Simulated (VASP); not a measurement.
# La2Te3 (P-4m2) in VASP: notebook, part 3 of 3

VASP 6.6.1. The steps go on from the part before.

**4. Single point, PBE**

INCAR

```
SYSTEM = La2Te3
ALGO = Normal
EDIFF = 1E-6
ENCUT = 500
GGA = PE
GGA_COMPAT = .FALSE.
ISIF = 2
ISMEAR = 0
LASPH = .TRUE.
LCHARG = .FALSE.
LMAXMIX = 6
LREAL = .FALSE.
LWAVE = .FALSE.
NBANDS = 28
NELM = 200
PREC = Accurate
SIGMA = 0.01
```

KPOINTS

```
k-points
0
G
  8 8 4
  0 0 0
```

POSCAR

```
La2Te3
1.0
    4.4702914386      0.0000000000      0.0000000000
    0.0000000000      4.4702914386      0.0000000000
    0.0000000000      0.0000000000      9.0558737330
La Te
2 3
Direct
    0.5000000000      0.0000000000      0.2630562770
    0.0000000000      0.5000000000      0.7369437230
    0.0000000000      0.5000000000      0.3651871090
    0.5000000000      0.0000000000      0.6348128910
    0.5000000000      0.5000000000      0.0000000000
```

Potentials or basis: VASP PAW PBE potentials, release 64 (La, Te).

Launch:

```
> cat potpaw_PBE.64/La/POTCAR potpaw_PBE.64/Te/POTCAR > POTCAR
> mpirun -np 1 vasp_std > vasp.out
```

OUTCAR:

```text
SYSTEM = La2Te3
   EDIFF = 1E-6
   ENCUT = 500
   GGA = PE
   ISIF = 2
   ISMEAR = 0
   LASPH = .TRUE.
   LREAL = .FALSE.
   NELM = 200
   PREC = Accurate

 ion  position               nearest neighbor table
   1  0.500  0.000  0.263-   5 3.27   5 3.27   3 3.29   3 3.29   3 3.29   3 3.29   4 3.37
   2  0.000  0.500  0.737-   5 3.27   5 3.27   4 3.29   4 3.29   4 3.29   4 3.29   3 3.37
   3  0.000  0.500  0.365-   1 3.29   1 3.29   1 3.29   1 3.29   2 3.37
   4  0.500  0.000  0.635-   2 3.29   2 3.29   2 3.29   2 3.29   1 3.37
   5  0.500  0.500  0.000-   1 3.27   2 3.27   1 3.27   2 3.27

  LATTYP: Found a simple tetragonal cell.
 ALAT       =     4.4702914386
 C/A-ratio  =     2.0257904563

  Lattice vectors:

 A1 = (   4.4702914386,   0.0000000000,   0.0000000000)
 A2 = (   0.0000000000,   4.4702914386,   0.0000000000)
 A3 = (   0.0000000000,   0.0000000000,   9.0558737330)

Analysis of symmetry for initial positions (statically):
=====================================================================
 Subroutine PRICEL returns:
 Original cell was already a primitive cell.

 Routine SETGRP: Setting up the symmetry group for a
 simple tetragonal supercell.

 Subroutine GETGRP returns: Found  8 space group operations
 (whereof  8 operations were pure point group operations)
 out of a pool of 16 trial point group operations.

The static configuration has the point symmetry D_2d.

Analysis of symmetry for dynamics (positions and initial velocities):
=====================================================================
 Subroutine PRICEL returns:
 Original cell was already a primitive cell.

 Routine SETGRP: Setting up the symmetry group for a
 simple tetragonal supercell.

 Subroutine GETGRP returns: Found  8 space group operations
 (whereof  8 operations were pure point group operations)
 out of a pool of 16 trial point group operations.

The dynamic configuration has the point symmetry D_2d.

 Subroutine INISYM returns: Found  8 space group operations
 (whereof  8 operations are pure point group operations),
 and found     1 'primitive' translations

----------------------------------------------------------------------------------------

                                     Primitive cell

  volume of cell :     180.9681

  direct lattice vectors                    reciprocal lattice vectors
     4.470291439  0.000000000  0.000000000     0.223699062  0.000000000  0.000000000
     0.000000000  4.470291439  0.000000000     0.000000000  0.223699062  0.000000000
     0.000000000  0.000000000  9.055873733     0.000000000  0.000000000  0.110425568

  length of vectors
     4.470291439  4.470291439  9.055873733     0.223699062  0.223699062  0.110425568

  position of ions in fractional coordinates (direct lattice)
     0.500000000  0.000000000  0.263056277
     0.000000000  0.500000000  0.736943723
     0.000000000  0.500000000  0.365187109
     0.500000000  0.000000000  0.634812891
     0.500000000  0.500000000  0.000000000

  ion indices of the primitive-cell ions
[... 26 lines left out ...]
     0.000000000  0.000000000  0.000000000

 Subroutine IBZKPT returns following result:
 ===========================================

 Found     45 irreducible k-points:

 Following reciprocal coordinates:
            Coordinates               Weight
  0.000000  0.000000  0.000000      1.000000
  0.125000  0.000000  0.000000      4.000000
  0.250000  0.000000  0.000000      4.000000
  0.375000  0.000000  0.000000      4.000000
  0.500000  0.000000  0.000000      2.000000
  0.125000  0.125000  0.000000      4.000000
[... 16 lines left out ...]
  0.375000  0.125000  0.250000     16.000000
  0.500000  0.125000  0.250000      8.000000
 [... further k-points ...]
   k-points           NKPTS =     45   k-points in BZ     NKDIM =     45   number of bands    NBANDS=     28
   number of dos      NEDOS =    301   number of ions     NIONS =      5
   total plane-waves  NPLWV =  90720
   dimension x,y,z NGX =    36 NGY =   36 NGZ =   70
   dimension x,y,z NGXF=    72 NGYF=   72 NGZF=  140
   ions per type =               2   3
   NGX,Y,Z   is equivalent  to a cutoff of  13.39, 13.39, 12.85 a.u.
   NGXF,Y,Z  is equivalent  to a cutoff of  26.78, 26.78, 25.70 a.u.
 SYSTEM =  La2Te3
   PREC   = accura    normal or accurate (medium, high low for compatibility)
   ISTART =      0    job   : 0-new  1-cont  2-samecut
   ICHARG =      2    charge: 1-file 2-atom 10-const
   ISPIN  =      1    spin polarized calculation?
   LNONCOLLINEAR =      F non collinear calculations
   LSORBIT =      F    spin-orbit coupling
   LASPH  =      T    aspherical Exc in radial PAW
   ENCUT  =  500.0 eV  36.75 Ry    6.06 a.u.   8.15  8.15 16.51*2*pi/ulx,y,z
   NELM   =    200;   NELMIN=  2; NELMDL= -5     # of ELM steps
   EDIFF  = 0.1E-05   stopping-criterion for ELM
   LREAL  =      F    real-space projection
   EDIFFG = 0.1E-04   stopping-criterion for IOM
   NSW    =      0    number of steps for IOM
   IBRION =     -1    ionic relax: 0-MD 1-quasi-New 2-CG
   NFREE  =      0    steps in history (QN), initial steepest desc. (CG)
   ISIF   =      2    stress and relaxation
   ISYM   =      2    0-nonsym 1-usesym 2-fastsym
   POTIM  = 0.5000    time-step for ionic-motion
   TEBEG  =    0.0;   TEEND  =   0.0 temperature during run
   PSTRESS=    0.0 pullay stress
   NELECT =      40.0000    total number of electrons
   NUPDOWN=      -1.0000    fix difference up-down
   EMIN   =  10.00;   EMAX   =-10.00  energy-range for DOS
   EFERMI =   0.00;   METHOD = LEGACY
   ISMEAR =     0;   SIGMA  =   0.01  broadening in eV -4-tet -1-fermi 0-gaus
   EFERMI_NEDOS =   21; number of points for ismear=-14 and -15
   IALGO  =     38    algorithm
   IMIX   =      4    mixing-type and parameters
     AMIX     =   0.40;   BMIX     =  1.00
     AMIX_MAG =   1.60;   BMIX_MAG =  1.00
  volume/ion in A,a.u.               =      36.19       244.25
  Fermi-wavevector in a.u.,A,eV,Ry     =   0.989830  1.870508 13.330503  0.979764
  Thomas-Fermi vector in A             =   2.121457
   LORBIT       =      0    0 simple, 1 ext, 2 COOP (PROOUT), +10 PAW based schemes
   GGA     = PE    functional components
   LHFCALC =     F    Hartree Fock is set to
   AEXX    =    0.0000 exact exchange contribution
   IVDW    =     0    specifies the selected vdW correction
   LEPSILON=     F    determine dielectric tensor
   LRPA    =     F    only Hartree local field effects (RPA)
 non-spin polarized calculation
 Gauss-broadening in eV      SIGMA  =   0.01
  energy-cutoff  :      500.00
  volume of cell :      180.97
 maximum number of plane-waves:      4616
 NGX is ok and might be reduce to    36
   NGX = 17   NGY = 17   NGZ = 33

 number of electron      39.9999998 magnetization

 Free energy of the ion-electron system (eV)
  ---------------------------------------------------
  ext. energy  EPLUGINS =         0.00000000
  ---------------------------------------------------
  free energy    TOTEN  =       -27.07849555 eV

  energy without entropy =      -27.07849555  energy(sigma->0) =      -27.07849555

 E-fermi :   5.8443     XC(G=0):  -9.0040

 val. band max:        5.7647904724   @ k =   0.1250   0.1250   0.0000
 cond. band min:       5.9239340016   @ k =   0.0000   0.0000   0.0000
 fundamental gap:      0.1591435292
 Fermi energy:         5.8442940059

 k-point     1 :       0.0000    0.0000    0.0000
  band No.  band energies     occupation
      1     -26.7843      2.00000
      2     -26.7814      2.00000
      3     -10.5896      2.00000
      4     -10.4860      2.00000
      5     -10.4860      2.00000
      6     -10.4523      2.00000
[... 733 lines left out ...]
     27       8.0120      0.00000
     28       8.0509      0.00000

 [... further k-points ...]

------------------------ aborting loop because EDIFF is reached ----------------------------------------

  FORCE on cell =-STRESS in cart. coord.  units (eV):
  Direction    XX          YY          ZZ          XY          YZ          ZX
  --------------------------------------------------------------------------------------
  -------------------------------------------------------------------------------------
  Total       -0.0673527     -0.0673527     -0.0675927      0.0000000      0.0000000      0.0000000
  in kB       -0.5962984     -0.5962984     -0.5984231      0.0000000      0.0000000      0.0000000
  external PRESSURE =      -0.5970066 kB  Pullay stress =       0.0000000 kB

 VOLUME and BASIS-vectors are now :
 -----------------------------------------------------------------------------
  energy-cutoff  :      500.00
  volume of cell :      180.97
      direct lattice vectors                 reciprocal lattice vectors
     4.470291439  0.000000000  0.000000000     0.223699062  0.000000000  0.000000000
     0.000000000  4.470291439  0.000000000     0.000000000  0.223699062  0.000000000
     0.000000000  0.000000000  9.055873733     0.000000000  0.000000000  0.110425568

 POSITION                                       TOTAL-FORCE (eV/Angst)
 -----------------------------------------------------------------------------------
      2.23515      0.00000      2.38220        -0.000000      0.000000      0.001470
      0.00000      2.23515      6.67367         0.000000      0.000000     -0.001470
      0.00000      2.23515      3.30709        -0.000000      0.000000      0.001684
      2.23515      0.00000      5.74879         0.000000      0.000000     -0.001684
      2.23515      2.23515      0.00000        -0.000000     -0.000000      0.000000
 -----------------------------------------------------------------------------------
    total drift:                                0.000000      0.000000      0.000000

  FREE ENERGIE OF THE ION-ELECTRON SYSTEM (eV)
  ---------------------------------------------------
  free  energy   TOTEN  =       -27.0784955500 eV

  energy  without entropy=      -27.0784955500  energy(sigma->0) =      -27.07849555
```

OSZICAR:

```text
N       E                     dE             d eps       ncg     rms          rms(c)
DAV:   1     0.414444567367E+03    0.41444E+03   -0.14110E+04  2520   0.159E+03
DAV:   2     0.512389901735E+02   -0.36321E+03   -0.35216E+03  3544   0.294E+02
DAV:   3    -0.211220468098E+02   -0.72361E+02   -0.70342E+02  3852   0.157E+02
DAV:   4    -0.266662362047E+02   -0.55442E+01   -0.55281E+01  4456   0.469E+01
DAV:   5    -0.271448340754E+02   -0.47860E+00   -0.47819E+00  4280   0.121E+01    0.597E+00
DAV:   6    -0.270776769944E+02    0.67157E-01   -0.11679E+00  4584   0.602E+00    0.357E+00
DAV:   7    -0.270664055827E+02    0.11271E-01   -0.35288E-01  4168   0.422E+00    0.102E+00
DAV:   8    -0.270773012748E+02   -0.10896E-01   -0.45202E-02  4736   0.175E+00    0.357E-01
DAV:   9    -0.270773332448E+02   -0.31970E-04   -0.77263E-03  3944   0.574E-01    0.126E-01
DAV:  10    -0.270781135963E+02   -0.78035E-03   -0.12777E-03  4568   0.299E-01    0.611E-02
DAV:  11    -0.270784195431E+02   -0.30595E-03   -0.35782E-04  3624   0.101E-01    0.147E-02
DAV:  12    -0.270784809367E+02   -0.61394E-04   -0.11824E-04  4632   0.654E-02    0.121E-02
DAV:  13    -0.270784927315E+02   -0.11795E-04   -0.26910E-05  3816   0.257E-02    0.495E-03
DAV:  14    -0.270784951286E+02   -0.23971E-05   -0.57726E-06  3328   0.142E-02    0.255E-03
DAV:  15    -0.270784955500E+02   -0.42142E-06   -0.81711E-07  3024   0.932E-03
   1 F= -.27078496E+02 E0= -.27078496E+02  d E =-.374906E-31
```

Run time: 6.5 min. Hardware: 1 thread of Intel Xeon 8259CL, shared host; peak memory 0.43 GiB.

Results:

```yaml
Free_energy: -27.0785 eV
Pressure: -0.1 GPa
Band_gap_on_the_k_mesh: 0.16 eV, indirect (least direct gap 0.38 eV)
```

Caveat: spin-orbit coupling is left out, which moves the levels of the heavy elements.

**5. Single point, PBE (volume scaled by 1.03, then relaxed in part)**

INCAR

```
PREC     = Accurate       # precision mode
ENCUT    = 500            # plane-wave cutoff, eV
EDIFF    = 1E-6           # SCF threshold, eV
ISMEAR   = 0              # smearing method
SIGMA    = 0.01           # smearing width, eV
LREAL    = F              # projectors in reciprocal space
LASPH    = T              # aspherical terms in the spheres
NELM     = 200            # most SCF steps
ALGO     = Normal         # electronic algorithm
ISIF     = 2              # what is computed and relaxed
LWAVE    = F              # write WAVECAR
LCHARG   = F              # write CHGCAR
GGA      = PE             # functional
NBANDS   = 28             # bands
GGA_COMPAT= F            
LMAXMIX  = 6              # l up to which the mixer works
```

KPOINTS

```
Automatic mesh
0
Gamma
  8 8 4
```

POSCAR

```
La2Te3
1.0
    4.5184377753      0.0000000000      0.0000000000
    0.0000000000      4.5184377753      0.0000000000
    0.0000000000      0.0000000000      9.1298290728
La Te
2 3
Direct
    0.5000000000      0.0000000000      0.2636348999
    0.0000000000      0.5000000000      0.7363651001
    0.0000000000      0.5000000000      0.3645085053
    0.5000000000      0.0000000000      0.6354914947
    0.5000000000      0.5000000000      0.0000000000
```

Launch:

```
> cat potpaw_PBE.64/La/POTCAR potpaw_PBE.64/Te/POTCAR > POTCAR
> mpirun -np 1 vasp_std > vasp.out
```

Run time: 6.9 min. Hardware: 1 thread of Intel Xeon 8259CL, shared host; peak memory 0.43 GiB.

It converged, with:

* Free energy: -27.0543 eV
* Pressure: -1.4 GPa
* Largest force: 0.004 eV/Å
* Band gap on the k mesh: 0.23 eV, indirect (least direct gap 0.43 eV)

Forces in eV/Å, atoms in the order of the input:
```
La   0.000  0.000 -0.003
La   0.000  0.000  0.003
Te   0.000  0.000  0.004
Te   0.000  0.000 -0.004
Te   0.000  0.000  0.000
```

Levels at points of the mesh, in eV from the valence-band top:
```
           k point  band 17  band 18  band 19  band 20  band 21  band 22  band 23  band 24
(0.00, 0.00, 0.00)    -0.83    -0.26    -0.26    -0.20     0.23     1.64     1.90     2.07
(0.50, 0.00, 0.00)    -1.35    -1.13    -0.80    -0.52     1.92     1.95     1.98     2.08
(0.50, 0.50, 0.00)    -1.33    -1.33    -1.17    -1.04     1.45     1.98     1.99     2.08
(0.00, 0.00, 0.50)    -0.69    -0.69    -0.37    -0.37     0.57     0.86     2.02     2.02
(0.50, 0.00, 0.50)    -1.78    -0.71    -0.43    -0.37     1.93     1.95     1.98     2.09
(0.50, 0.50, 0.50)    -1.16    -1.11    -0.51    -0.51     1.48     1.93     2.03     2.09
```

Caveat: spin-orbit coupling is left out, which moves the levels of the heavy elements.

**6. Overview**

| cell | gap on the mesh (eV) | pressure (GPa) |
| --- | --- | --- |
| a = 4.470, b = 4.470, c = 9.056 Å, 5 atoms | 0.16 | -0.1 |
| a = 4.471, b = 4.471, c = 9.053 Å, 5 atoms | 0.16 | -0.1 |
| a = 4.518, b = 4.518, c = 9.130 Å, 5 atoms | 0.23 | -1.4 |

Alike in all rows: task single point; level PBE; potentials or basis VASP PAW PBE potentials, release 64 (La, Te); no spin polarisation; k mesh 8 × 8 × 4; cutoff (eV) 500; smearing gaussian 0.01 eV.

Caveats: spin-orbit coupling is left out, which moves the levels of the heavy elements.

Absolute energies hang on the potentials; compare differences alone.
